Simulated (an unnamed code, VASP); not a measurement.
# As: VASP beside the unnamed code

Aim: how closely do two programs agree when they are given the same cell, functional and k mesh? The cell is taken from a series of runs on this material, whose earlier steps may have relaxed, scaled, displaced or heated it; both programs get it as it stands.

Method: plane waves, with VASP 6.6.1 beside it; PBEsol, in the unnamed code.

**1. The structure**

Symmetry: Fmmm, No. 69, orthorhombic system. Conventional cell: a = 5.393 Å, b = 5.496 Å, c = 10.996 Å, α = 90.00°, β = 90.00°, γ = 90.00°. As has 4 As at 2.49 to 2.71 Å nearest.

**2. VASP: zone-centre phonons, PBEsol**

Second derivatives magnify differences that forces hide, and they need a tight electronic threshold.

Lines of VASP's logs that name or quote its potential files are left out.

INCAR reads:

```
SYSTEM = As
PREC = Accurate
ENCUT = 600
EDIFF = 1E-08
NELM = 120
ISMEAR = 1
SIGMA = 0.15
LREAL = .FALSE.
ALGO = Normal
GGA = PS
NBANDS = 37
LORBIT = 11
LWAVE = .FALSE.
LCHARG = .FALSE.
ISIF = 2
IBRION = 8
LASPH = .TRUE.
GGA_COMPAT = .FALSE.
KPAR = 2
```

POSCAR reads:

```
As
1.0
    0.0000000000      2.7481023610      5.4978758727
    2.6965388546      0.0000000000      5.4978758727
    2.6965388546      2.7481023610      0.0000000000
As
4
Direct
    0.9062175873      0.3586005200      0.6413994800
    0.3586005200      0.9062175873      0.0937824127
    0.0937824127      0.6413994800      0.3586005200
    0.6413994800      0.0937824127      0.9062175873
```

KPOINTS reads:

```
Automatic mesh
0
Gamma
10 10 10
0 0 0
```

Potentials, in the order of the species: As_d (PBE family, release 64).

Command:

```
> mpirun -np 2 vasp_std
```

Numbers of over 12 decimals in the logs are rounded to 6 here.

The program printed:

```text
[banner, memory and clock lines left out]
running    2 mpi-ranks, on    1 nodes
 distrk:  each k-point on    1 cores,    2 groups
 distr:  one band on    1 cores,    1 groups

 POSCAR found type information on POSCAR As
 POSCAR found :  1 types and       4 ions
|                                                                             |
|               ----> ADVICE to this user running VASP <----                  |
|                                                                             |
|     You enforced a specific xc type in the INCAR file but a different       |
|     [... a line on the potential file left out ...]
|     I HOPE YOU KNOW WHAT YOU ARE DOING!                                     |
|                                                                             |

 LDA part: xc-table for (Slater+PW92), standard interpolation
 POSCAR, INCAR and KPOINTS ok, starting setup
 FFT: planning ... GRIDC
 FFT: planning ... GRID_SOFT
 FFT: planning ... GRID
 WAVECAR not read
 entering main loop
       N       E                     dE             d eps       ncg     rms          rms(c)
DAV:   1     0.567269347889E+03    0.56727E+03   -0.27298E+04 16641   0.853E+03
DAV:   2     0.835776425624E+02   -0.48369E+03   -0.46959E+03 12664   0.123E+03
DAV:   3    -0.114046025507E+02   -0.94982E+02   -0.91854E+02 12961   0.227E+02
DAV:   4    -0.200094348953E+02   -0.86048E+01   -0.83186E+01 15142   0.732E+01
DAV:   5    -0.202828906583E+02   -0.27346E+00   -0.27188E+00 14417   0.157E+01    0.535E+00
DAV:   6    -0.202482875810E+02    0.34603E-01   -0.69729E-02 14681   0.228E+00    0.306E+00
DAV:   7    -0.202289722409E+02    0.19315E-01   -0.24412E-02 14591   0.137E+00    0.132E-01
DAV:   8    -0.202292309813E+02   -0.25874E-03   -0.33955E-03 14339   0.751E-01    0.528E-02
DAV:   9    -0.202292546957E+02   -0.23714E-04   -0.15269E-04 14797   0.107E-01    0.157E-02
DAV:  10    -0.202292553784E+02   -0.68268E-06   -0.20919E-05 15805   0.471E-02    0.366E-03
DAV:  11    -0.202292560547E+02   -0.67629E-06   -0.27467E-06 14165   0.143E-02    0.178E-03
DAV:  12    -0.202292559975E+02    0.57140E-07   -0.35615E-07 14633   0.436E-03    0.764E-04
DAV:  13    -0.202292559649E+02    0.32675E-07   -0.79440E-08 12451   0.232E-03    0.290E-04
DAV:  14    -0.202292559792E+02   -0.14312E-07   -0.12497E-08  8688   0.185E-03    0.120E-04
DAV:  15    -0.202292559695E+02    0.96570E-08   -0.32693E-09  7845   0.732E-04
   1 F= -.20229256E+02 E0= -.20229392E+02  d E =0.406763E-03
 Linear response reoptimize wavefunctions to high precision
DAV:   1    -0.202292559659E+02    0.36562E-08   -0.13159E-09  7947   0.255E-04
DAV:   2    -0.202292559659E+02   -0.27285E-10   -0.15131E-10  7522   0.116E-04
 Linear response DOF=           3
 Linear response progress:
  Degree of freedom:   1/  3
       N       E                     dE             d eps       ncg     rms          rms(c)
RMM:   1    -0.107483518105E+00   -0.10748E+00    0.44161E+02 47413   0.534E+02
RMM:   2    -0.120308710737E+00   -0.12825E-01   -0.91330E-02 63900   0.199E+00    0.775E-02
RMM:   3    -0.120600500746E+00   -0.29179E-03   -0.64025E-03 84596   0.451E-01    0.567E-02
RMM:   4    -0.120554232954E+00    0.46268E-04   -0.26412E-04 82218   0.104E-01    0.258E-02
RMM:   5    -0.120669773133E+00   -0.11554E-03   -0.30631E-05 83070   0.330E-02    0.340E-03
RMM:   6    -0.120694787137E+00   -0.25014E-04   -0.56881E-06 86677   0.124E-02    0.110E-03
RMM:   7    -0.120699944446E+00   -0.51573E-05   -0.15912E-06 80405   0.537E-03    0.453E-04
RMM:   8    -0.120702974050E+00   -0.30296E-05   -0.72342E-07 86128   0.299E-03    0.188E-04
RMM:   9    -0.120703887853E+00   -0.91380E-06   -0.24011E-07 87017   0.187E-03    0.509E-05
RMM:  10    -0.120704186253E+00   -0.29840E-06    0.21037E-08 86983   0.129E-03    0.251E-05
RMM:  11    -0.120704645761E+00   -0.45951E-06   -0.52999E-08 85710   0.965E-04    0.418E-06
RMM:  12    -0.120704677588E+00   -0.31827E-07   -0.11313E-07 85469   0.722E-04    0.127E-05
RMM:  13    -0.120704559633E+00    0.11795E-06    0.11958E-08 84262   0.572E-04    0.360E-05
RMM:  14    -0.120704671046E+00   -0.11141E-06   -0.93437E-10 83983   0.457E-04    0.293E-05
RMM:  15    -0.120704729441E+00   -0.58394E-07    0.63884E-09 88814   0.370E-04    0.286E-05
RMM:  16    -0.120704738001E+00   -0.85604E-08   -0.97835E-08 72501   0.300E-04    0.322E-05
 first order change of Fermi-energy   0.22657E-03
 force on displaced ion       1 direction 1 :  -1.082  -0.014  -0.016
 Linear response progress:
  Degree of freedom:   2/  3
       N       E                     dE             d eps       ncg     rms          rms(c)
RMM:   1    -0.104925624671E+00   -0.10493E+00    0.43567E+02 25112   0.532E+02
RMM:   2    -0.120075943354E+00   -0.15150E-01   -0.97397E-02 32425   0.247E+00    0.701E-02
RMM:   3    -0.120864171441E+00   -0.78823E-03   -0.88952E-03 44836   0.615E-01    0.545E-02
RMM:   4    -0.120802082419E+00    0.62089E-04   -0.35645E-04 45671   0.142E-01    0.260E-02
RMM:   5    -0.120889541700E+00   -0.87459E-04   -0.36682E-05 45212   0.456E-02    0.572E-03
RMM:   6    -0.120913067851E+00   -0.23526E-04   -0.67721E-06 43616   0.165E-02    0.181E-03
RMM:   7    -0.120920022273E+00   -0.69544E-05   -0.11447E-06 41206   0.793E-03    0.673E-04
RMM:   8    -0.120921878242E+00   -0.18560E-05   -0.65557E-07 45903   0.412E-03    0.330E-04
RMM:   9    -0.120923656434E+00   -0.17782E-05   -0.88221E-08 40981   0.259E-03    0.830E-05
RMM:  10    -0.120923603918E+00    0.52515E-07    0.31477E-08 43632   0.174E-03    0.597E-05
RMM:  11    -0.120924049782E+00   -0.44586E-06   -0.42374E-07 40886   0.129E-03    0.173E-05
RMM:  12    -0.120924182304E+00   -0.13252E-06   -0.39570E-07 46903   0.965E-04    0.364E-05
RMM:  13    -0.120924360620E+00   -0.17832E-06   -0.32854E-07 45305   0.751E-04    0.284E-05
RMM:  14    -0.120924445675E+00   -0.85054E-07   -0.26492E-07 47715   0.594E-04    0.302E-05
RMM:  15    -0.120923884272E+00    0.56140E-06   -0.14038E-07 41871   0.554E-04    0.135E-04
RMM:  16    -0.120924648506E+00   -0.76423E-06   -0.73630E-08 42134   0.471E-04    0.138E-05
RMM:  17    -0.120924761628E+00   -0.11312E-06   -0.78805E-08 47723   0.343E-04    0.129E-06
RMM:  18    -0.120924698296E+00    0.63332E-07   -0.50881E-08 41236   0.270E-04    0.156E-05
RMM:  19    -0.120924718607E+00   -0.20311E-07   -0.26173E-08 46279   0.225E-04    0.161E-05
RMM:  20    -0.120924726786E+00   -0.81789E-08   -0.24307E-08 42087   0.190E-04    0.175E-05
 first order change of Fermi-energy   0.16183E+00
 force on displaced ion       1 direction 2 :   0.000  -5.651   0.015
 Linear response progress:
  Degree of freedom:   3/  3
       N       E                     dE             d eps       ncg     rms          rms(c)
RMM:   1    -0.114813599368E+00   -0.11481E+00    0.44381E+02 26067   0.535E+02
RMM:   2    -0.128679441055E+00   -0.13866E-01   -0.10508E-01 32625   0.230E+00    0.594E-02
RMM:   3    -0.129101103500E+00   -0.42166E-03   -0.89526E-03 44803   0.586E-01    0.483E-02
RMM:   4    -0.128976074394E+00    0.12503E-03   -0.37575E-04 46903   0.129E-01    0.313E-02
RMM:   5    -0.129058573376E+00   -0.82499E-04   -0.50493E-05 42808   0.421E-02    0.722E-03
RMM:   6    -0.129070330037E+00   -0.11757E-04   -0.82062E-06 43260   0.183E-02    0.167E-03
RMM:   7    -0.129061379536E+00    0.89505E-05   -0.31865E-06 43150   0.102E-02    0.893E-04
RMM:   8    -0.129064723824E+00   -0.33443E-05   -0.11067E-06 46361   0.436E-03    0.769E-04
RMM:   9    -0.129069600834E+00   -0.48770E-05   -0.12387E-07 42750   0.267E-03    0.265E-04
RMM:  10    -0.129072177223E+00   -0.25764E-05    0.35585E-07 43786   0.207E-03    0.619E-05
RMM:  11    -0.129071850989E+00    0.32623E-06    0.84545E-08 45060   0.135E-03    0.311E-05
RMM:  12    -0.129071868668E+00   -0.17679E-07   -0.20554E-07 40993   0.100E-03    0.451E-05
RMM:  13    -0.129072334741E+00   -0.46607E-06   -0.11730E-07 40795   0.817E-04    0.402E-06
RMM:  14    -0.129072231861E+00    0.10288E-06   -0.11235E-07 40363   0.635E-04    0.232E-05
RMM:  15    -0.129072289507E+00   -0.57647E-07   -0.94378E-08 46094   0.513E-04    0.241E-05
RMM:  16    -0.129072416415E+00   -0.12691E-06   -0.80243E-08 49058   0.424E-04    0.133E-05
RMM:  17    -0.129072569407E+00   -0.15299E-06   -0.51539E-08 43561   0.357E-04    0.289E-06
RMM:  18    -0.129072550619E+00    0.18788E-07   -0.41723E-08 47911   0.287E-04    0.341E-06
RMM:  19    -0.129072559323E+00   -0.87042E-08   -0.31701E-08 44865   0.240E-04    0.552E-06
 first order change of Fermi-energy   0.97227E-01
 force on displaced ion       1 direction 3 :   0.000   0.015  -4.327
 Linear response finished
```

From OUTCAR (step 2):

```text
ion  position               nearest neighbor table
   1  0.906  0.359  0.641-   2 2.49   3 2.60   2 2.71   2 2.71   4 2.91
   2  0.359  0.906  0.094-   1 2.49   4 2.60   1 2.71   1 2.71   3 2.91
   3  0.094  0.641  0.359-   4 2.49   1 2.60   4 2.71   4 2.71   2 2.91
   4  0.641  0.094  0.906-   3 2.49   2 2.60   3 2.71   3 2.71   1 2.91

  LATTYP: Found a face centered orthorhombic cell.
 ALAT       =     5.3930777092
 B/A-ratio  =     1.0191221077
 C/A-ratio  =     2.0388639546

 Subroutine GETGRP returns: Found  8 space group operations
 (whereof  8 operations were pure point group operations)

The static configuration has the point symmetry D_2h.

 Found    171 irreducible k-points:

   k-points           NKPTS =    171   k-points in BZ     NKDIM =    171   number of bands    NBANDS=     37

   dimension x,y,z NGX =    50 NGY =   50 NGZ =   32
   dimension x,y,z NGXF=   100 NGYF=  100 NGZF=   64

   ENCUT  =  600.0 eV  44.10 Ry    6.64 a.u.  12.28 12.23  7.69*2*pi/ulx,y,z

   NELECT =      60.0000    total number of electrons

 k-points in reciprocal lattice and weights: Automatic mesh
   0.00000000  0.00000000  0.00000000       0.001
   0.10000000 -0.00000000  0.00000000       0.008
   0.20000000 -0.00000000  0.00000000       0.008
   0.30000000 -0.00000000 -0.00000000       0.008
   0.40000000  0.00000000  0.00000000       0.008
   0.50000000 -0.00000000 -0.00000000       0.004
   0.10000000  0.10000000  0.00000000       0.002
   0.20000000  0.10000000  0.00000000       0.008
   0.30000000  0.10000000  0.00000000       0.008
[...]
-0.10000000  0.40000000  0.50000000       0.002
   0.00000000  0.50000000  0.50000000       0.001

 average (electrostatic) potential at core
       1 -33.2474       2 -33.2474       3 -33.2474       4 -33.2474

  Total        0.0586671      0.0340375      0.0580289     -0.0000000      0.0000000      0.0000000
  in kB        1.1535609      0.6692731      1.1410117     -0.0000000      0.0000000      0.0000000
  external PRESSURE =       0.9879485 kB  Pullay stress =       0.0000000 kB

  energy-cutoff  :      600.00
  volume of cell :       81.48
      direct lattice vectors                 reciprocal lattice vectors
     0.000000000  2.748102361  5.497875873    -0.185422880  0.181943732  0.090944214
     2.696538855  0.000000000  5.497875873     0.185422880 -0.181943732  0.090944214
     2.696538855  2.748102361  0.000000000     0.185422880  0.181943732 -0.090944214

 POSITION                                       TOTAL-FORCE (eV/Angst)
 -----------------------------------------------------------------------------------
      2.69654      4.25301      6.95381         0.000000     -0.000826     -0.003842
      2.69654      1.24319      6.95381         0.000000      0.000826     -0.003842
      2.69654      1.24319      4.04194         0.000000      0.000826      0.003842
      2.69654      4.25301      4.04194         0.000000     -0.000826      0.003842
 -----------------------------------------------------------------------------------
    total drift:                               -0.000000     -0.000000      0.000000

 Eigenvectors and eigenvalues of the dynamical matrix
 ----------------------------------------------------

   1 f  =    5.857935 THz    36.806492 2PiTHz  195.399684 cm-1    24.226462 meV
             X         Y         Z           dx          dy          dz
      2.696539  4.253010  6.953813    -0.000000    0.500000    0.000360
      2.696539  1.243195  6.953813     0.000000   -0.500000    0.000360
      2.696539  1.243195  4.041939    -0.000000    0.500000    0.000360
      2.696539  4.253010  4.041939     0.000000   -0.500000    0.000360

   2 f  =    5.804904 THz    36.473287 2PiTHz  193.630754 cm-1    24.007143 meV
             X         Y         Z           dx          dy          dz
      2.696539  4.253010  6.953813     0.000000   -0.499992   -0.002820
      2.696539  1.243195  6.953813    -0.000000    0.499992   -0.002820
      2.696539  1.243195  4.041939     0.000000    0.499992    0.002820
      2.696539  4.253010  4.041939    -0.000000   -0.499992    0.002820

   3 f  =    5.282375 THz    33.190141 2PiTHz  176.201066 cm-1    21.846138 meV
             X         Y         Z           dx          dy          dz
      2.696539  4.253010  6.953813     0.000000    0.007916   -0.499937
      2.696539  1.243195  6.953813    -0.000000    0.007916    0.499937
      2.696539  1.243195  4.041939     0.000000   -0.007916    0.499937
      2.696539  4.253010  4.041939    -0.000000   -0.007916   -0.499937

   4 f  =    3.879210 THz    24.373797 2PiTHz  129.396528 cm-1    16.043118 meV
             X         Y         Z           dx          dy          dz
      2.696539  4.253010  6.953813     0.000000   -0.000703   -0.500000
      2.696539  1.243195  6.953813    -0.000000   -0.000703    0.500000
      2.696539  1.243195  4.041939     0.000000   -0.000703   -0.500000
      2.696539  4.253010  4.041939    -0.000000   -0.000703    0.500000

   5 f  =    3.834377 THz    24.092100 2PiTHz  127.901042 cm-1    15.857701 meV
             X         Y         Z           dx          dy          dz
      2.696539  4.253010  6.953813    -0.500000   -0.000000   -0.000000
      2.696539  1.243195  6.953813     0.500000    0.000000    0.000000
      2.696539  1.243195  4.041939    -0.500000    0.000000   -0.000000
      2.696539  4.253010  4.041939     0.500000   -0.000000    0.000000

   6 f  =    3.676233 THz    23.098456 2PiTHz  122.625946 cm-1    15.203673 meV
             X         Y         Z           dx          dy          dz
      2.696539  4.253010  6.953813    -0.000000    0.002820   -0.499992
      2.696539  1.243195  6.953813     0.000000   -0.002820   -0.499992
      2.696539  1.243195  4.041939    -0.000000   -0.002820    0.499992
      2.696539  4.253010  4.041939     0.000000    0.002820    0.499992

   7 f  =    2.391202 THz    15.024368 2PiTHz   79.761926 cm-1     9.889214 meV
             X         Y         Z           dx          dy          dz
      2.696539  4.253010  6.953813     0.000000    0.499937    0.007916
      2.696539  1.243195  6.953813     0.000000    0.499937   -0.007916
      2.696539  1.243195  4.041939    -0.000000   -0.499937   -0.007916
      2.696539  4.253010  4.041939    -0.000000   -0.499937    0.007916

   8 f  =    2.028581 THz    12.745948 2PiTHz   67.666166 cm-1     8.389532 meV
             X         Y         Z           dx          dy          dz
      2.696539  4.253010  6.953813     0.500000   -0.000000   -0.000000
      2.696539  1.243195  6.953813     0.500000   -0.000000   -0.000000
      2.696539  1.243195  4.041939    -0.500000    0.000000   -0.000000
      2.696539  4.253010  4.041939    -0.500000    0.000000   -0.000000

   9 f  =    0.000000 THz     0.000000 2PiTHz    0.000002 cm-1     0.000000 meV
             X         Y         Z           dx          dy          dz
      2.696539  4.253010  6.953813     0.500000    0.000000    0.000000
      2.696539  1.243195  6.953813     0.500000    0.000000    0.000000
      2.696539  1.243195  4.041939     0.500000    0.000000    0.000000
      2.696539  4.253010  4.041939     0.500000    0.000000    0.000000

  10 f/i=    0.004223 THz     0.026535 2PiTHz    0.140868 cm-1     0.017465 meV
             X         Y         Z           dx          dy          dz
      2.696539  4.253010  6.953813     0.000000    0.000360   -0.500000
      2.696539  1.243195  6.953813     0.000000   -0.000360   -0.500000
      2.696539  1.243195  4.041939     0.000000    0.000360   -0.500000
      2.696539  4.253010  4.041939     0.000000   -0.000360   -0.500000

  11 f/i=    0.005452 THz     0.034254 2PiTHz    0.181849 cm-1     0.022546 meV
             X         Y         Z           dx          dy          dz
      2.696539  4.253010  6.953813    -0.000000    0.500000   -0.000703
      2.696539  1.243195  6.953813    -0.000000    0.500000    0.000703
      2.696539  1.243195  4.041939    -0.000000    0.500000   -0.000703
      2.696539  4.253010  4.041939    -0.000000    0.500000    0.000703

  12 f/i=    2.167801 THz    13.620695 2PiTHz   72.310057 cm-1     8.965300 meV
             X         Y         Z           dx          dy          dz
      2.696539  4.253010  6.953813    -0.500000    0.000000    0.000000
      2.696539  1.243195  6.953813     0.500000    0.000000    0.000000
      2.696539  1.243195  4.041939     0.500000   -0.000000    0.000000
      2.696539  4.253010  4.041939    -0.500000   -0.000000    0.000000

 ELASTIC MODULI CONTR FROM IONIC RELAXATION (kBar)
 Direction    XX          YY          ZZ          XY          YZ          ZX
 --------------------------------------------------------------------------------
 XX         -50.4492     20.0144   -214.1683      0.0000      0.0000      0.0000
 YY          20.0144  -1016.6500   -234.6647      0.0000     -0.0000     -0.0000
 ZZ        -214.1683   -234.6647  -1010.4751      0.0000     -0.0000      0.0000
 XY           0.0000      0.0000      0.0000     -0.0000      0.0000     -0.0000
 YZ           0.0000     -0.0000     -0.0000      0.0000   -163.1604     -0.0000
 ZX           0.0000     -0.0000      0.0000     -0.0000     -0.0000    -38.3465
 --------------------------------------------------------------------------------
```

(Part 1 of 2 ends here.)

[Lines on the potential files, build, host, timing and source positions are cut from VASP's logs without a mark.]

[Logs are printed without paths, hosts, clocks, repeated set-up lines and the standing remarks that a program may print on its own settings, such as how far it seeks lower states.]

[Hosts, paths, dates, database ids (printed as entryN), source tags and the programs' standing remarks are cut or masked in the printed files.]

[VASP runs that did not converge can be left out without a line of their own.]
